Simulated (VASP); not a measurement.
**TaTc: phonons with r2SCAN**

Crystal: TaTc.

```xyz
2
Lattice="3.1720 0.0000 0.0000 0.0000 3.1720 0.0000 0.0000 0.0000 3.1720" Properties=species:S:1:pos:R:3 pbc="T T T"
Ta    0.0000    0.0000    0.0000
Tc    1.5860    1.5860    1.5860
```

```json
{"Program": "VASP 6.6.1", "Task": "phonons", "Functional": "r2SCAN", "Potentials or basis": "VASP PAW PBE potentials, release 64 (Ta_pv, Tc_pv)", "Cutoff": "600 eV", "k mesh": "6 × 6 × 6", "Occupations": "methfessel-paxton, width 0.1 eV", "Spin": "no spin polarisation", "Further INCAR settings": "ALGO = Normal; EDIFF = 1e-08; IBRION = 6; POTIM = 0.015; NSW = 1"}
```

| Quantity | Value |
| --- | --- |
| Relaxed volume | 16.02 Å³/atom |
| Relaxed cell | a = 3.176 Å, b = 3.176 Å, c = 3.176 Å, α = 90.00°, β = 90.00°, γ = 90.00° |
| Space group after relaxing (to 0.05 Å) | Pm-3m (No. 221) |
| Highest phonon frequency at Γ, LO-TO splitting left out | 167 cm⁻¹ |

Step by step:
```csv
step,energy change (eV),largest force (eV/Å),pressure (GPa),volume (Å³)
1,0.0000,0.0000,0.97,31.92
2,0.0025,0.0000,-2.67,32.36
3,-0.0003,0.0000,0.01,32.03
```

Final structure:
```yaml
crystal:
  lattice:
    - [3.17584, 0.00000, 0.00000]
    - [0.00000, 3.17584, 0.00000]
    - [0.00000, 0.00000, 3.17584]
  atoms:
    - { symbol: Ta, position: [0.00000, 0.00000, 0.00000] }
    - { symbol: Tc, position: [0.50000, 0.50000, 0.50000] }
```

Phonon frequencies in cm⁻¹ (negative: imaginary):
```
              q point        frequencies
(0.000, 0.000, 0.000)  0 0 0 167 167 167
```

Run time: 7 min on 1 thread of Intel(R) Xeon(R) Platinum 8488C (Sapphire Rapids), on a shared host, peak memory 0.19 GiB.

Caveat: the PAW data sets were made with another functional, which shifts forces and pressure a little. The run has no spin-orbit coupling, so splittings on Ta are missing.
